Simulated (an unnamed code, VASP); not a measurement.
**BP in two plane-wave programs**

Wanted: the spread between two codes on one cell, functional and k mesh.

Method: plane waves, with VASP 6.6.1 beside it; single point at LDA, in the unnamed code.

## Step 1: Set-up

The cell holds 54 atoms: 27 P and 27 B. Cell: a = 9.627 Å, b = 9.627 Å, c = 9.627 Å, α = 60.0°, β = 60.0°, γ = 60.0°. It derives from BP, repeated 3×3×3. Nearest the centre at fractional (0.250, 0.250, 0.250): P1 at 0.00 Å, B41 at 1.97 Å, B32 at 1.97 Å, B40 at 1.97 Å, B38 at 1.97 Å, P10 at 3.21 Å, P12 at 3.21 Å, P4 at 3.21 Å.

## Step 2: VASP: single point, LDA

With cell and atoms fixed, the geometry can't cause a difference; cores, projectors, grids and the points listed under the comparison can.

Lines of VASP's logs that name or quote its potential files are left out.

The input, INCAR:

```
SYSTEM = BP
PREC = Accurate
ENCUT = 400
EDIFF = 1E-06
NELM = 100
ISMEAR = 0
SIGMA = 0.05
LREAL = Auto
ALGO = Normal
GGA = CA
LWAVE = .FALSE.
LCHARG = .FALSE.
NCORE = 8
ICORELEVEL = 1
```

The input, POSCAR:

```
BP
1.0
    0.0000000000      6.8070000000      6.8070000000
    6.8070000000      0.0000000000      6.8070000000
    6.8070000000      6.8070000000      0.0000000000
P P B
1 26 27
Direct
    0.2500000000      0.2500000000      0.2500000000
    0.2500000000      0.2500000000      0.5833333333
    0.2500000000      0.2500000000      0.9166666667
    0.2500000000      0.5833333333      0.2500000000
    0.2500000000      0.5833333333      0.5833333333
    0.2500000000      0.5833333333      0.9166666667
    0.2500000000      0.9166666667      0.2500000000
    0.2500000000      0.9166666667      0.5833333333
    0.2500000000      0.9166666667      0.9166666667
    0.5833333333      0.2500000000      0.2500000000
    0.5833333333      0.2500000000      0.5833333333
    0.5833333333      0.2500000000      0.9166666667
    0.5833333333      0.5833333333      0.2500000000
    0.5833333333      0.5833333333      0.5833333333
    0.5833333333      0.5833333333      0.9166666667
    0.5833333333      0.9166666667      0.2500000000
    0.5833333333      0.9166666667      0.5833333333
    0.5833333333      0.9166666667      0.9166666667
    0.9166666667      0.2500000000      0.2500000000
    0.9166666667      0.2500000000      0.5833333333
    0.9166666667      0.2500000000      0.9166666667
    0.9166666667      0.5833333333      0.2500000000
    0.9166666667      0.5833333333      0.5833333333
    0.9166666667      0.5833333333      0.9166666667
    0.9166666667      0.9166666667      0.2500000000
    0.9166666667      0.9166666667      0.5833333333
    0.9166666667      0.9166666667      0.9166666667
    0.0000000000      0.0000000000      0.0000000000
    0.0000000000      0.0000000000      0.3333333333
    0.0000000000      0.0000000000      0.6666666667
    0.0000000000      0.3333333333      0.0000000000
    0.0000000000      0.3333333333      0.3333333333
    0.0000000000      0.3333333333      0.6666666667
    0.0000000000      0.6666666667      0.0000000000
    0.0000000000      0.6666666667      0.3333333333
    0.0000000000      0.6666666667      0.6666666667
    0.3333333333      0.0000000000      0.0000000000
    0.3333333333      0.0000000000      0.3333333333
    0.3333333333      0.0000000000      0.6666666667
    0.3333333333      0.3333333333      0.0000000000
    0.3333333333      0.3333333333      0.3333333333
    0.3333333333      0.3333333333      0.6666666667
    0.3333333333      0.6666666667      0.0000000000
    0.3333333333      0.6666666667      0.3333333333
    0.3333333333      0.6666666667      0.6666666667
    0.6666666667      0.0000000000      0.0000000000
    0.6666666667      0.0000000000      0.3333333333
    0.6666666667      0.0000000000      0.6666666667
    0.6666666667      0.3333333333      0.0000000000
    0.6666666667      0.3333333333      0.3333333333
    0.6666666667      0.3333333333      0.6666666667
    0.6666666667      0.6666666667      0.0000000000
    0.6666666667      0.6666666667      0.3333333333
    0.6666666667      0.6666666667      0.6666666667
```

The input, KPOINTS:

```
Automatic mesh
0
Gamma
3 3 3
0 0 0
```

PAW data sets: P, P and B (PBE family, release 64).

On the command line:

```bash
$ mpirun -np 8 vasp_std
```

Numbers of over 12 decimals in the logs are rounded to 6 here.

What it wrote:

```text
[banner, memory and clock lines left out]
running    8 mpi-ranks, on    1 nodes
[...]
|                                                                             |
|           W    W    AA    RRRRR   N    N  II  N    N   GGGG   !!!           |
|           W    W   A  A   R    R  NN   N  II  NN   N  G    G  !!!           |
|           W    W  A    A  R    R  N N  N  II  N N  N  G       !!!           |
|           W WW W  AAAAAA  RRRRR   N  N N  II  N  N N  G  GGG   !            |
|           WW  WW  A    A  R   R   N   NN  II  N   NN  G    G                |
|           W    W  A    A  R    R  N    N  II  N    N   GGGG   !!!           |
|                                                                             |
|     For optimal performance we recommend to set                             |
|       NCORE = 2 up to number-of-cores-per-socket                            |
|     NCORE specifies how many cores store one orbital (NPAR=cpu/NCORE).      |
|     This setting can greatly improve the performance of VASP for DFT.       |
[...]
|                                                                             |
|     You enforced a specific xc type in the INCAR file but a different       |
|     [... a line on the potential file left out ...]
|     I HOPE YOU KNOW WHAT YOU ARE DOING!                                     |
|                                                                             |

 LDA part: xc-table for (Slater(with rela. corr.)+CA(PZ))
 , standard interpolation
 POSCAR, INCAR and KPOINTS ok, starting setup
[...]
entering main loop
       N       E                     dE             d eps       ncg     rms          rms(c)
DAV:   1     0.592435841634E+03    0.59244E+03   -0.82611E+04  1088   0.115E+03
DAV:   2    -0.345150746523E+03   -0.93759E+03   -0.89281E+03  1352   0.214E+02
DAV:   3    -0.404428487887E+03   -0.59278E+02   -0.58659E+02  1312   0.531E+01
DAV:   4    -0.405891383909E+03   -0.14629E+01   -0.14541E+01  1312   0.888E+00
[...]
DAV:  12    -0.384962935863E+03    0.16028E-04   -0.31816E-05  1320   0.106E-02    0.490E-02
DAV:  13    -0.384962935226E+03    0.63692E-06   -0.49852E-05  1312   0.123E-02    0.241E-02
DAV:  14    -0.384962934464E+03    0.76208E-06   -0.21510E-06   768   0.355E-03
   1 F= -.38496293E+03 E0= -.38496293E+03  d E =-.156431E-11
```

Parts of OUTCAR (step 2):

```text
  Total      -17.1018234    -17.1018234    -17.1018234     -0.0000000     -0.0000000      0.0000000
  in kB      -43.4365930    -43.4365930    -43.4365930     -0.0000000     -0.0000000      0.0000000
  external PRESSURE =     -43.4365930 kB  Pullay stress =       0.0000000 kB

 POSITION                                       TOTAL-FORCE (eV/Angst)
 -----------------------------------------------------------------------------------
      3.40350      3.40350      3.40350        -0.000000      0.000000      0.000000
      5.67250      5.67250      3.40350        -0.000239     -0.000239      0.000047
      7.94150      7.94150      3.40350         0.000239      0.000239      0.000047
      5.67250      3.40350      5.67250        -0.000239      0.000047     -0.000239
      7.94150      5.67250      5.67250         0.000521     -0.000521     -0.000521
     10.21050      7.94150      5.67250        -0.000047      0.000239     -0.000239
      7.94150      3.40350      7.94150         0.000239      0.000047      0.000239
     10.21050      5.67250      7.94150        -0.000047     -0.000239      0.000239
     12.47950      7.94150      7.94150        -0.000579      0.000579      0.000579
      3.40350      5.67250      5.67250         0.000047     -0.000239     -0.000239
      5.67250      7.94150      5.67250        -0.000521      0.000521     -0.000521
      7.94150     10.21050      5.67250         0.000239     -0.000047     -0.000239
      5.67250      5.67250      7.94150        -0.000521     -0.000521      0.000521
      7.94150      7.94150      7.94150         0.000521      0.000521      0.000521
[...]
-----------------------------------------------------------------------------------
    total drift:                                0.000000      0.000000      0.000000

  FREE ENERGIE OF THE ION-ELECTRON SYSTEM (eV)
  ---------------------------------------------------
  free  energy   TOTEN  =      -384.9629344636 eV

  energy  without entropy=     -384.9629344636  energy(sigma->0) =     -384.96293446

[... 3 further parts left out ...]
[key lines of the parts left out:]
E-fermi :   7.4899
```

The gap is read on the k-mesh alone, so it is an upper bound where the band edges lie off the mesh. These are scalar-relativistic Kohn-Sham levels of the ground state, with no core hole, so they are not binding energies. The PAW data sets were made with PBE, though LDA sets exist; this is a small mismatch.

## Step 3: unnamed code: single point, LDA

The unnamed code runs on its default PAW (the set named soft_2) files.

The same cell, functional (in two slightly different forms), mesh and smearing now go to the unnamed code, which takes its cutoff from its data sets.

The input, input.yaml:

```yaml
crystal:
  lattice:
    - [0.0, 6.807, 6.807]
    - [6.807, 0.0, 6.807]
    - [6.807, 6.807, 0.0]
  atoms:
    - { symbol: P, position: [0.25, 0.25, 0.25] }
    - { symbol: P, position: [0.25, 0.25, 0.5833333333] }
    - { symbol: P, position: [0.25, 0.25, 0.9166666667] }
    - { symbol: P, position: [0.25, 0.5833333333, 0.25] }
    - { symbol: P, position: [0.25, 0.5833333333, 0.5833333333] }
    - { symbol: P, position: [0.25, 0.5833333333, 0.9166666667] }
    - { symbol: P, position: [0.25, 0.9166666667, 0.25] }
    - { symbol: P, position: [0.25, 0.9166666667, 0.5833333333] }
    - { symbol: P, position: [0.25, 0.9166666667, 0.9166666667] }
    - { symbol: P, position: [0.5833333333, 0.25, 0.25] }
    - { symbol: P, position: [0.5833333333, 0.25, 0.5833333333] }
    - { symbol: P, position: [0.5833333333, 0.25, 0.9166666667] }
    - { symbol: P, position: [0.5833333333, 0.5833333333, 0.25] }
    - { symbol: P, position: [0.5833333333, 0.5833333333, 0.5833333333] }
    - { symbol: P, position: [0.5833333333, 0.5833333333, 0.9166666667] }
    - { symbol: P, position: [0.5833333333, 0.9166666667, 0.25] }
    - { symbol: P, position: [0.5833333333, 0.9166666667, 0.5833333333] }
    - { symbol: P, position: [0.5833333333, 0.9166666667, 0.9166666667] }
    - { symbol: P, position: [0.9166666667, 0.25, 0.25] }
    - { symbol: P, position: [0.9166666667, 0.25, 0.5833333333] }
    - { symbol: P, position: [0.9166666667, 0.25, 0.9166666667] }
    - { symbol: P, position: [0.9166666667, 0.5833333333, 0.25] }
    - { symbol: P, position: [0.9166666667, 0.5833333333, 0.5833333333] }
    - { symbol: P, position: [0.9166666667, 0.5833333333, 0.9166666667] }
    - { symbol: P, position: [0.9166666667, 0.9166666667, 0.25] }
    - { symbol: P, position: [0.9166666667, 0.9166666667, 0.5833333333] }
    - { symbol: P, position: [0.9166666667, 0.9166666667, 0.9166666667] }
    - { symbol: B, position: [0.0, 0.0, 0.0] }
    - { symbol: B, position: [0.0, 0.0, 0.3333333333] }
    - { symbol: B, position: [0.0, 0.0, 0.6666666667] }
    - { symbol: B, position: [0.0, 0.3333333333, 0.0] }
    - { symbol: B, position: [0.0, 0.3333333333, 0.3333333333] }
    - { symbol: B, position: [0.0, 0.3333333333, 0.6666666667] }
    - { symbol: B, position: [0.0, 0.6666666667, 0.0] }
    - { symbol: B, position: [0.0, 0.6666666667, 0.3333333333] }
    - { symbol: B, position: [0.0, 0.6666666667, 0.6666666667] }
    - { symbol: B, position: [0.3333333333, 0.0, 0.0] }
    - { symbol: B, position: [0.3333333333, 0.0, 0.3333333333] }
    - { symbol: B, position: [0.3333333333, 0.0, 0.6666666667] }
    - { symbol: B, position: [0.3333333333, 0.3333333333, 0.0] }
    - { symbol: B, position: [0.3333333333, 0.3333333333, 0.3333333333] }
    - { symbol: B, position: [0.3333333333, 0.3333333333, 0.6666666667] }
    - { symbol: B, position: [0.3333333333, 0.6666666667, 0.0] }
    - { symbol: B, position: [0.3333333333, 0.6666666667, 0.3333333333] }
    - { symbol: B, position: [0.3333333333, 0.6666666667, 0.6666666667] }
    - { symbol: B, position: [0.6666666667, 0.0, 0.0] }
    - { symbol: B, position: [0.6666666667, 0.0, 0.3333333333] }
    - { symbol: B, position: [0.6666666667, 0.0, 0.6666666667] }
    - { symbol: B, position: [0.6666666667, 0.3333333333, 0.0] }
    - { symbol: B, position: [0.6666666667, 0.3333333333, 0.3333333333] }
    - { symbol: B, position: [0.6666666667, 0.3333333333, 0.6666666667] }
    - { symbol: B, position: [0.6666666667, 0.6666666667, 0.0] }
    - { symbol: B, position: [0.6666666667, 0.6666666667, 0.3333333333] }
    - { symbol: B, position: [0.6666666667, 0.6666666667, 0.6666666667] }
hamiltonian:
  xc: lda
  pseudopotentials: { kind: paw }
kpoints:
  mp_grid: { grid: [3, 3, 3] }
scf:
  occupations: { method: gaussian, width: 0.05 }
  n_extra_bands: 17
output:
  forces: true
  stress: true
  eigenvalues: true
```

On the command line:

```bash
$ dft run input.yaml --threads 8 --pin off --max-ram 18432MiB --backend cpu --events-out ev --progress --plain --runs-dir out
```

What it wrote:

```text
scf.n_extra_bands = 17 over 108 filled bands (N_el = 216.0): the run solves 125 bands
Engine: dft, aarch64-unknown-linux-gnu
Pseudopotentials: kind: paw
Pseudopotential: P, paw, valence charge 5, recommended cutoff 420 eV (normal), P.paw
Pseudopotential: B, paw, valence charge 3, recommended cutoff 420 eV (normal), B.paw
Functional definition: SPW92
  exchange = slater_x
  correlation = pw_c
Crystal: 54 atoms, lattice volume = 630.808 Å³
Basis set: ecut = 420 eV, 12339 PW (Γ)
Bands: 125, of which v1, the nominal top of the filled ones, is band 108 counted from 1 (107 counted from 0)
Symmetry: 648 space group operations
Space group: F-43m (ITA 216), of the structure as read, at distance tolerance 8.6e-5 Å
k-points: 4 of 27 (time reversal used)
Non-local potential: P, projectors of the file, l = 0: 2, l = 1: 2, l = 2: 2
Non-local potential: B, projectors of the file, l = 0: 2, l = 1: 2, l = 2: 1
PAW form: soft (Blöchl's): semilocal exchange-correlation on the pseudo side does not see the compensation charge
PAW frozen core: P, regenerated for the run's functional, and the local potential with it (the file was generated under x = pbe(κ = 0.804, μ = 0.219515), c = pbe(β = 0.066725))
PAW frozen core: B, regenerated for the run's functional, and the local potential with it (the file was generated under x = pbe(κ = 0.804, μ = 0.219515), c = pbe(β = 0.066725))
PAW one-centre angular grid: P, 110 points (default); XC on 64 Gauss nodes
PAW one-centre angular grid: B, 110 points (default); XC on 64 Gauss nodes
Initial density: superposition of atomic densities (neutral atoms: chi_scale 0, normalization atom), corrected by the library's trained network
Initial wavefunctions: pseudopotential atomic-orbital guess
Functional: x = slater, c = lda
SCF iter   1: F=—  HF=-23668.906727 eV  |F-HF|=—  |Δ(HF+E_count)|=         —  Δρ=4.97e-3  dr2=1.16e-1  ethr=1.77e-3  ⟨swp⟩=11.0  Hψ=2790  notcnv=0
preconditioner: auto → Resta (q_TF=auto, 2.282 Å⁻¹)  ε∞=6.5  [insulator: Δε(μ)=1.199 eV  Ē_g=9.246 eV  σ=0.050 eV  W_gap=1.00  n_scr=136 (ndim 8)  ℏωp=21.7 eV  f_vac=0.000  D(μ)=0.00/eV (n_scr^D=0)  ε∞_Penn≈6.5]
SCF iter   2: F=—  HF=-23668.879485 eV  |F-HF|=—  |Δ(HF+E_count)|=   2.72e-2  Δρ=2.50e-3  dr2=2.27e-2  ethr=5.37e-5  ⟨swp⟩=2.5  Hψ=917  notcnv=0  defer=12
SCF iter   3: F=—  HF=-23668.874731 eV  |F-HF|=—  |Δ(HF+E_count)|=   4.75e-3  Δρ=5.68e-4  dr2=1.42e-3  ethr=1.05e-5  ⟨swp⟩=1.8  Hψ=724  notcnv=0  defer=12
SCF iter   4: F=—  HF=-23668.874623 eV  |F-HF|=—  |Δ(HF+E_count)|=   1.08e-4  Δρ=7.75e-5  dr2=3.22e-5  ethr=6.59e-7  ⟨swp⟩=2.0  Hψ=825  notcnv=0  defer=12
SCF iter   5: F=—  HF=-23668.875027 eV  |F-HF|=—  |Δ(HF+E_count)|=   4.04e-4  Δρ=7.25e-6  dr2=2.61e-7  ethr=1.49e-8  ⟨swp⟩=2.5  Hψ=835  notcnv=0  defer=12
SCF iter   6: F=-23668.875027 eV  HF=-23668.875027 eV  |F-HF|=2.00e-10  |Δ(HF+E_count)|=   1.07e-7  Δρ=8.40e-7  dr2=2.27e-9  ethr=4.63e-11  ⟨swp⟩=13.8  Hψ=2401  notcnv=0
SCF 1 converged in 6 iterations: F = -23668.875027 eV  dr2 = 2.27e-9
  greatest PAW one-centre occupation: 0.770 electrons in one spin orbital (limit 2), on the P atom at site 26 (counted from 0), in its partial waves of l = 0
SCF converged after 6 iterations
Free energy (F): -23668.875027 eV
Harris-Foulkes:  -23668.875027 eV  (|F-HF|=2.00e-10)
Internal energy: -23668.875027 eV  (E = F + TS)
E sigma→0 (E₀):  -23668.875027 eV
Fermi energy:    9.658516 eV
--- Per-component energies (eV) ---
  E_band       = 560.119004
  E_kinetic    = 3294.952981
  E_local      = -1892.939147  (includes V_loc(G=0)·N_el)
  E_nonlocal   = 1265.911810
  E_hartree    = 458.104458
  E_xc         = -2549.041574
  E_vxc        = -2715.055917  (∫ρ·V_xc dr)
  E_paw        = -16541.998582  (= ΣΔE_a)
  E_vpaw       = -308.959718  (= ΣTr[D̂ρ^β])
  E_aug_tail   = -0.000006  (compensation charges beyond the density's cutoff)
  E_ewald      = -7708.270984
  E_core_change = 4.406016  (= ΣΔE_core)
  E_smearing   = -0.000000  (= −TS)
  E_closure    = -0.000000  (closes the sum)
  Σ components = -23668.875027   (vs F -23668.875027, Δ=0.00e0)
--- Forces (eV/Å), atoms counted from 1 ---
  atom   1  P      0.00000000    -0.00000000     0.00000000
  atom   2  P      0.00000000    -0.00000000     0.00000000
  atom   3  P      0.00000000    -0.00000000     0.00000000
  atom   4  P      0.00000000    -0.00000000     0.00000000
  atom   5  P      0.00000000     0.00000000     0.00000000
  atom   6  P      0.00000000    -0.00000000     0.00000000
  atom   7  P      0.00000000     0.00000000     0.00000000
  atom   8  P      0.00000000     0.00000000     0.00000000
  atom   9  P      0.00000000     0.00000000     0.00000000
  atom  10  P      0.00000000    -0.00000000    -0.00000000
  atom  11  P      0.00000000    -0.00000000    -0.00000000
  atom  12  P      0.00000000    -0.00000000    -0.00000000
  atom  13  P      0.00000000     0.00000000     0.00000000
  atom  14  P      0.00000000    -0.00000000    -0.00000000
  atom  15  P      0.00000000    -0.00000000    -0.00000000
  atom  16  P      0.00000000    -0.00000000    -0.00000000
  atom  17  P      0.00000000    -0.00000000    -0.00000000
  atom  18  P      0.00000000    -0.00000000    -0.00000000
  atom  19  P      0.00000000     0.00000000    -0.00000000
  atom  20  P      0.00000000     0.00000000     0.00000000
  atom  21  P      0.00000000     0.00000000     0.00000000
  atom  22  P      0.00000000    -0.00000000    -0.00000000
  atom  23  P      0.00000000     0.00000000     0.00000000
  atom  24  P      0.00000000     0.00000000     0.00000000
[...]
atom  47  B      0.00000000     0.00000000     0.00000000
  atom  48  B      0.00000000     0.00000000     0.00000000
  atom  49  B      0.00000000     0.00000000     0.00000000
  atom  50  B      0.00000000     0.00000000     0.00000000
  atom  51  B      0.00000000     0.00000000     0.00000000
  atom  52  B      0.00000000     0.00000000     0.00000000
  atom  53  B      0.00000000     0.00000000     0.00000000
  atom  54  B      0.00000000     0.00000000     0.00000000
  max |Σ_I F_I| component: 3.49e-15 eV/Å
--- Stress (GPa, compression-positive) ---
       -5.222992      -0.000000      -0.000000
        0.000000      -5.222992       0.000000
        0.000000      -0.000000      -5.222992
  P = ⅓ Tr σ = -5.2230 GPa (-52.230 kbar)
--- Band table (eV) ---
  k-point 0: bands = [... 104 lower, 7.5955, 9.0557, 9.0557, 9.0557, 10.3850, 10.3850, 10.3850, 10.3850, ... 13 higher]
  k-point 1: bands = [... 104 lower, 8.0865, 8.0865, 8.7050, 8.7050, 10.7476, 10.7476, 10.7476, 11.0743, ... 13 higher]
  k-point 2: bands = [... 104 lower, 8.1467, 8.1467, 8.1467, 8.1467, 10.2628, 10.8880, 11.0118, 11.7548, ... 13 higher]
  k-point 3: bands = [... 104 lower, 7.5207, 7.8427, 7.8427, 8.7211, 10.5939, 11.5830, 11.5830, 11.6519, ... 13 higher]
```

The job ended after 7.3 s (8 threads of Arm Neoverse N1, shared host; peak memory 1.7 GiB).

The run ends at a pressure of -5.22 GPa.

## Step 4: Differences

Known differences besides the PAW data sets themselves: the two LDA forms differ slightly; the cutoff is 420 eV in the unnamed code and 400 eV in VASP (PREC = Accurate, projectors in real space); the unnamed code makes its cores anew for this functional, VASP keeps those of its PBE data sets. Total energies have different zeros and are not compared.

Both answers:

```tsv
quantity	unnamed code	VASP	difference
pressure (GPa)	-5.22	-4.34	-0.88
gap on the k mesh (eV)	1.207	1.217	-0.010
```

The unnamed code's pressure holds a Pulay correction of 0.16 GPa; VASP's holds none.

## Step 5: Results

| Item | Value |
| --- | --- |
| difference in gap on the k mesh (single point, LDA) | -0.0099 eV |
| difference in pressure (single point, LDA) | -0.88 GPa |

In words: The difference in pressure is -0.88 GPa (single point, LDA), within the 1 GPa picked in this series as the mark of a large difference. How closely two codes agree says nothing of how well the functional describes the real material.

[Lines on the potential files, build, host, timing and source positions are cut from VASP's logs without a mark.]

[Logs are printed without paths, hosts, clocks, repeated set-up lines and the standing remarks that a program may print on its own settings, such as how far it seeks lower states.]

[Hosts, paths, dates, database ids (printed as entryN), source tags and the programs' standing remarks are cut or masked in the printed files.]
